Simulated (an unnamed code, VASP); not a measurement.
# NiHO2 (NiHO2 monolayer) in two plane-wave programs, part 3 of 3

Aim: how closely do two programs agree when they are given the same cell, functional and k mesh? The cell is taken from a series of runs on this material, whose earlier steps may have relaxed, scaled, displaced or heated it; both programs get it as it stands.

VASP 6.6.1 and the unnamed code.

So far: The starting structure; the unnamed code: single point, PBE, DFT+U, pair 1; VASP: single point, PBE, DFT+U, pair 1; Side by side.

**5. The unnamed code: single point, PBE, DFT+U, pair 2**

Level of this step: the unnamed code beside VASP: Kohn-Sham DFT, plane waves, PBE, DFT+U (unnamed code).

A single point takes one fixed geometry, so differences don't come from the geometry; what else differs is listed under the comparison.

The cell is taken from a series of runs on this material, whose earlier steps may have relaxed, scaled, displaced or heated it; both programs get it as it stands.

Contents of input.yaml:

```yaml
crystal:
  lattice:
    - [2.978559138, 2.89e-07, 0.0]
    - [-4.467839457, 7.738523208, 0.0]
    - [0.0, 0.0, 17.990392]
  atoms:
    - { symbol: Ni, position: [0.666667, 0.111111, 0.472014], spin: 2.0 }
    - { symbol: Ni, position: [0.666667, 0.444444333, 0.472014], spin: 2.0 }
    - { symbol: Ni, position: [0.666667, 0.777777667, 0.472014], spin: -2.0 }
    - { symbol: O, position: [3.33e-07, 0.333333222, 0.416889] }
    - { symbol: O, position: [3.33e-07, 0.666666556, 0.416889] }
    - { symbol: O, position: [3.33e-07, 0.999999889, 0.416889] }
    - { symbol: O, position: [0.333333667, 0.222222111, 0.528454] }
    - { symbol: O, position: [0.333333667, 0.555555444, 0.528454] }
    - { symbol: O, position: [0.333333667, 0.888888778, 0.528454] }
    - { symbol: H, position: [0.333333667, 0.222222111, 0.583111] }
    - { symbol: H, position: [0.333333667, 0.555555444, 0.583111] }
    - { symbol: H, position: [0.333333667, 0.888888778, 0.583111] }
magnetization:
  spin_polarized: true
kpoints:
  mp_grid: { grid: [15, 5, 1] }
hamiltonian:
  xc: pbe
  hubbard:
    sites:
      - { species: Ni, l: d, u_eff: 8.94 }
      - { site: 0, l: d, u_eff: 8.94, starting_ns: [{ spin: up, occupation_matrix: ni1_major }, { spin: down, occupation_matrix: ni1_minor }] }
      - { site: 1, l: d, u_eff: 8.94, starting_ns: [{ spin: up, occupation_matrix: ni1_major }, { spin: down, occupation_matrix: ni1_minor }] }
      - { site: 2, l: d, u_eff: 8.94, starting_ns: [{ spin: up, occupation_matrix: ni1_minor }, { spin: down, occupation_matrix: ni1_major }] }
    projectors: ortho-atomic
    occupation_matrices:
      ni1_major:
        matrix:
          - [0.997, 0.0, 0.0, 0.0, 0.0]
          - [0.0, 0.973, 0.0, 0.0, 0.019]
          - [0.0, 0.0, 0.973, 0.019, 0.0]
          - [0.0, 0.0, 0.019, 0.98, 0.0]
          - [0.0, 0.019, 0.0, 0.0, 0.98]
      ni1_minor:
        matrix:
          - [0.998, 0.0, 0.0, 0.0, 0.0]
          - [0.0, 0.458, 0.0, 0.0, 0.404]
          - [0.0, 0.0, 0.458, 0.404, 0.0]
          - [0.0, 0.0, 0.404, 0.696, 0.0]
          - [0.0, 0.404, 0.0, 0.0, 0.696]
scf:
  occupations: { method: fermi_dirac, width: 0.05 }
output:
  eigenvalues: true
```

Launch:

```console
$ dft run input.yaml --threads 4 --pin off --max-ram 8192MiB --backend cpu --events-out ev --progress --plain --runs-dir out
```

Numbers of over 12 decimals in the logs are rounded to 6 here.

Output:

```text
[...]
Crystal: 12 atoms, lattice volume = 414.672 Å³
Basis set: ecut = 420 eV, 8005 PW (Γ)
Bands: 62, of which v1, the nominal top of the filled ones, is band 47 counted from 1 (46 counted from 0)
Symmetry: 2 space group operations
[...]
k-points: 24 of 75 (time reversal used)
[...]
Starting moments: Σ|m| = 6 μB on 3 of 12 sites
[...]
k-point 1 ↑: bands = [... 43 lower, -3.3496, -3.0395, -2.4681, -1.9531, -1.7645, -1.5726, -0.1911, 1.1519, ... 11 higher]
  k-point 2 ↑: bands = [... 43 lower, -3.2170, -3.0021, -2.4291, -2.2027, -1.7358, -1.6090, 0.1007, 0.5642, ... 11 higher]
  k-point 23 ↓: bands = [... 43 lower, -3.7507, -3.5480, -2.4767, -2.2374, 1.8841, 1.9657, 2.2601, 2.3282, ... 11 higher]
Occupation matrices written to <dir>
[key lines of the parts left out:]
SCF converged after 45 iterations
Magnetization: 0.4099 μB (46.7049 up, 46.2951 down)
Free energy (F): -20955.719213 eV
Fermi energy:    -2.262401 eV
```

The job ended after 80 s (4 threads of Arm Neoverse V2, shared host; peak memory 1.5 GiB).

**6. VASP: single point, PBE, DFT+U, pair 2**

The same cell, functional, mesh and smearing now go to VASP, with its own data sets.

Contents of INCAR:

```
SYSTEM = NiHO2
PREC = Accurate
ENCUT = 520
EDIFF = 1E-06
NELM = 200
ISMEAR = -1
SIGMA = 0.05
LREAL = .FALSE.
ALGO = Normal
GGA = PE
NBANDS = 53
ISPIN = 2
MAGMOM = 1.54 1.57 -1.62 -0.58 0.19 -0.6 0 -0.01 -0.01 0 0 -0
LDAU = .TRUE.
LDAUTYPE = 2
LDAUL = 2 -1 -1
LDAUU = 8.94 0 0
LDAUJ = 0 0 0
LDAUPRINT = 1
LASPH = .TRUE.
LMAXMIX = 4
LORBIT = 11
LWAVE = .FALSE.
LCHARG = .FALSE.
ISIF = 2
GGA_COMPAT = .FALSE.
KPAR = 2
```

Contents of POSCAR:

```
NiHO2
1.0
    2.9785591380      0.0000002890      0.0000000000
   -4.4678394570      7.7385232080      0.0000000000
    0.0000000000      0.0000000000     17.9903920000
Ni O H
3 6 3
Direct
    0.6666670000      0.1111110000      0.4720140000
    0.6666670000      0.4444443333      0.4720140000
    0.6666670000      0.7777776667      0.4720140000
    0.0000003335      0.3333332223      0.4168890000
    0.0000003335      0.6666665557      0.4168890000
    0.0000003335      0.9999998890      0.4168890000
    0.3333336665      0.2222221110      0.5284540000
    0.3333336665      0.5555554443      0.5284540000
    0.3333336665      0.8888887777      0.5284540000
    0.3333336665      0.2222221110      0.5831110000
    0.3333336665      0.5555554443      0.5831110000
    0.3333336665      0.8888887777      0.5831110000
```

Contents of KPOINTS:

```
Automatic mesh
0
Gamma
15 5 1
0 0 0
```

Potentials, in the order of the species: Ni, O and H (PBE family, release 64).

Launch:

```console
$ mpirun -np 2 vasp_std
```

Output:

```text
[... set-up lines as in an earlier step ...]
 entering main loop
       N       E                     dE             d eps       ncg     rms          rms(c)
DAV:   1     0.633724605087E+03    0.63372E+03   -0.28545E+04  5104   0.110E+03
DAV:   2     0.610699823361E+02   -0.57265E+03   -0.52856E+03  6238   0.285E+02
DAV:   3    -0.574267018355E+02   -0.11850E+03   -0.11559E+03  5941   0.143E+02
DAV:   4    -0.611475771171E+02   -0.37209E+01   -0.37059E+01  5936   0.306E+01
[...]
DAV:  61    -0.549588167570E+02    0.22270E-04   -0.34088E-05  6292   0.535E-02    0.184E-02
DAV:  62    -0.549588273732E+02   -0.10616E-04   -0.75442E-06  5602   0.172E-02    0.176E-02
DAV:  63    -0.549588276434E+02   -0.27028E-06   -0.65632E-08  4288   0.187E-03
   1 F= -.54958828E+02 E0= -.54933359E+02  d E =-.509379E-01  mag=    -0.6700
```

OUTCAR, selected parts (step 6):

```text
  Total        2.4357713      3.5056122     -1.4474401     -0.0000001      0.1282955     -0.0000000
  in kB        9.4111375     13.5447032     -5.5925027     -0.0000004      0.4956977     -0.0000000
  external PRESSURE =       5.7877793 kB  Pullay stress =       0.0000000 kB

 POSITION                                       TOTAL-FORCE (eV/Angst)
 -----------------------------------------------------------------------------------
      1.48928      0.85984      8.49172         0.000000     -0.107760     -0.792623
      0.00000      3.43934      8.49172        -0.000000      0.075563     -0.929085
     -1.48928      6.01885      8.49172        -0.000000      0.114387     -1.151964
     -1.48928      2.57951      7.50000         0.000000     -0.055998      0.368840
     -2.97856      5.15901      7.50000         0.000000     -0.280472      0.472915
     -4.46784      7.73852      7.50000        -0.000000      0.260228      0.274092
      0.00000      1.71967      9.50709         0.000000     -0.043785      0.984441
     -1.48928      4.29918      9.50709         0.000000     -0.193401      1.174460
     -2.97856      6.87869      9.50709        -0.000000      0.171009      1.392111
      0.00000      1.71967     10.49040         0.000000     -0.042933     -0.582131
     -1.48928      4.29918     10.49040        -0.000000      0.027209     -0.598279
     -2.97856      6.87869     10.49040        -0.000000      0.075953     -0.612776
 -----------------------------------------------------------------------------------
    total drift:                               -0.010573     -0.000066     -0.001206

  FREE ENERGIE OF THE ION-ELECTRON SYSTEM (eV)
  ---------------------------------------------------
  free  energy   TOTEN  =       -54.9588276434 eV

  energy  without entropy=      -54.9078897148  energy(sigma->0) =      -54.93335868

 magnetization (x)
# of ion       s       p       d       tot
------------------------------------------
    1        0.020  -0.003   1.671   1.689
    2        0.018  -0.002   1.688   1.704
    3       -0.002   0.001  -1.883  -1.884
    4       -0.004  -0.572   0.000  -0.576
    5       -0.008  -0.486   0.000  -0.494
    6       -0.007  -0.644   0.000  -0.651
    7        0.008  -0.022   0.000  -0.014
    8        0.002  -0.038   0.000  -0.036
    9       -0.004  -0.030   0.000  -0.033
   10        0.002  -0.000   0.000   0.002
   11        0.001  -0.001   0.000   0.000
   12       -0.001  -0.001   0.000  -0.001
--------------------------------------------------
tot          0.025  -1.798   1.477  -0.296

[... 1 part as in an earlier step ...]

[... 2 further parts left out ...]
[key lines of the parts left out:]
E-fermi :  -3.4519
```

**7. Side by side**

What differs besides the data sets and the points named for the pairs above, as far as they apply: the data sets hold 93 valence electrons in the unnamed code (on its default PAW (the set named soft_2) files) and 69 in VASP. Total energies have different zeros and are not compared.

The two programs side by side:

```csv
quantity,unnamed code,VASP,difference
total moment (μB),0.41,-0.67,+1.08
moment on Ni3 (μB),-1.62,-1.88,+0.26
moment on Ni2 (μB),1.57,1.70,-0.13
moment on Ni1 (μB),1.54,1.69,-0.15
moment on O6 (μB),-0.60,-0.65,+0.05
moment on O4 (μB),-0.58,-0.58,-0.01
moment on O5 (μB),0.19,-0.49,+0.69
```

Where the cell holds vacuum, a pressure given here is an average over it and none of the material.

**8. What came out**

| Property | Result |
| --- | --- |
| difference in total moment (single point, PBE, DFT+U, pair 1) | 0 μB |
| difference in total moment (single point, PBE, DFT+U, pair 2) | 1.1 μB |

**Reading.** The difference in total moment is 0 μB (single point, PBE, DFT+U, pair 1). The data sets hold unlike numbers of valence electrons (93 in the unnamed code and 69 in VASP), so part of the differences may come from the potentials. Pairs 1 and 2 hold one cell, so they aren't independent. How closely two codes agree says nothing of how well the functional describes the real material.

[Lines on the potential files, build, host, timing and source positions are cut from VASP's logs without a mark.]

[Logs are printed without paths, hosts, clocks, repeated set-up lines and the standing remarks that a program may print on its own settings, such as how far it seeks lower states.]

[Hosts, paths, dates, database ids (printed as entryN), source tags and the programs' standing remarks are cut or masked in the printed files.]

[VASP runs that did not converge can be left out without a line of their own.]
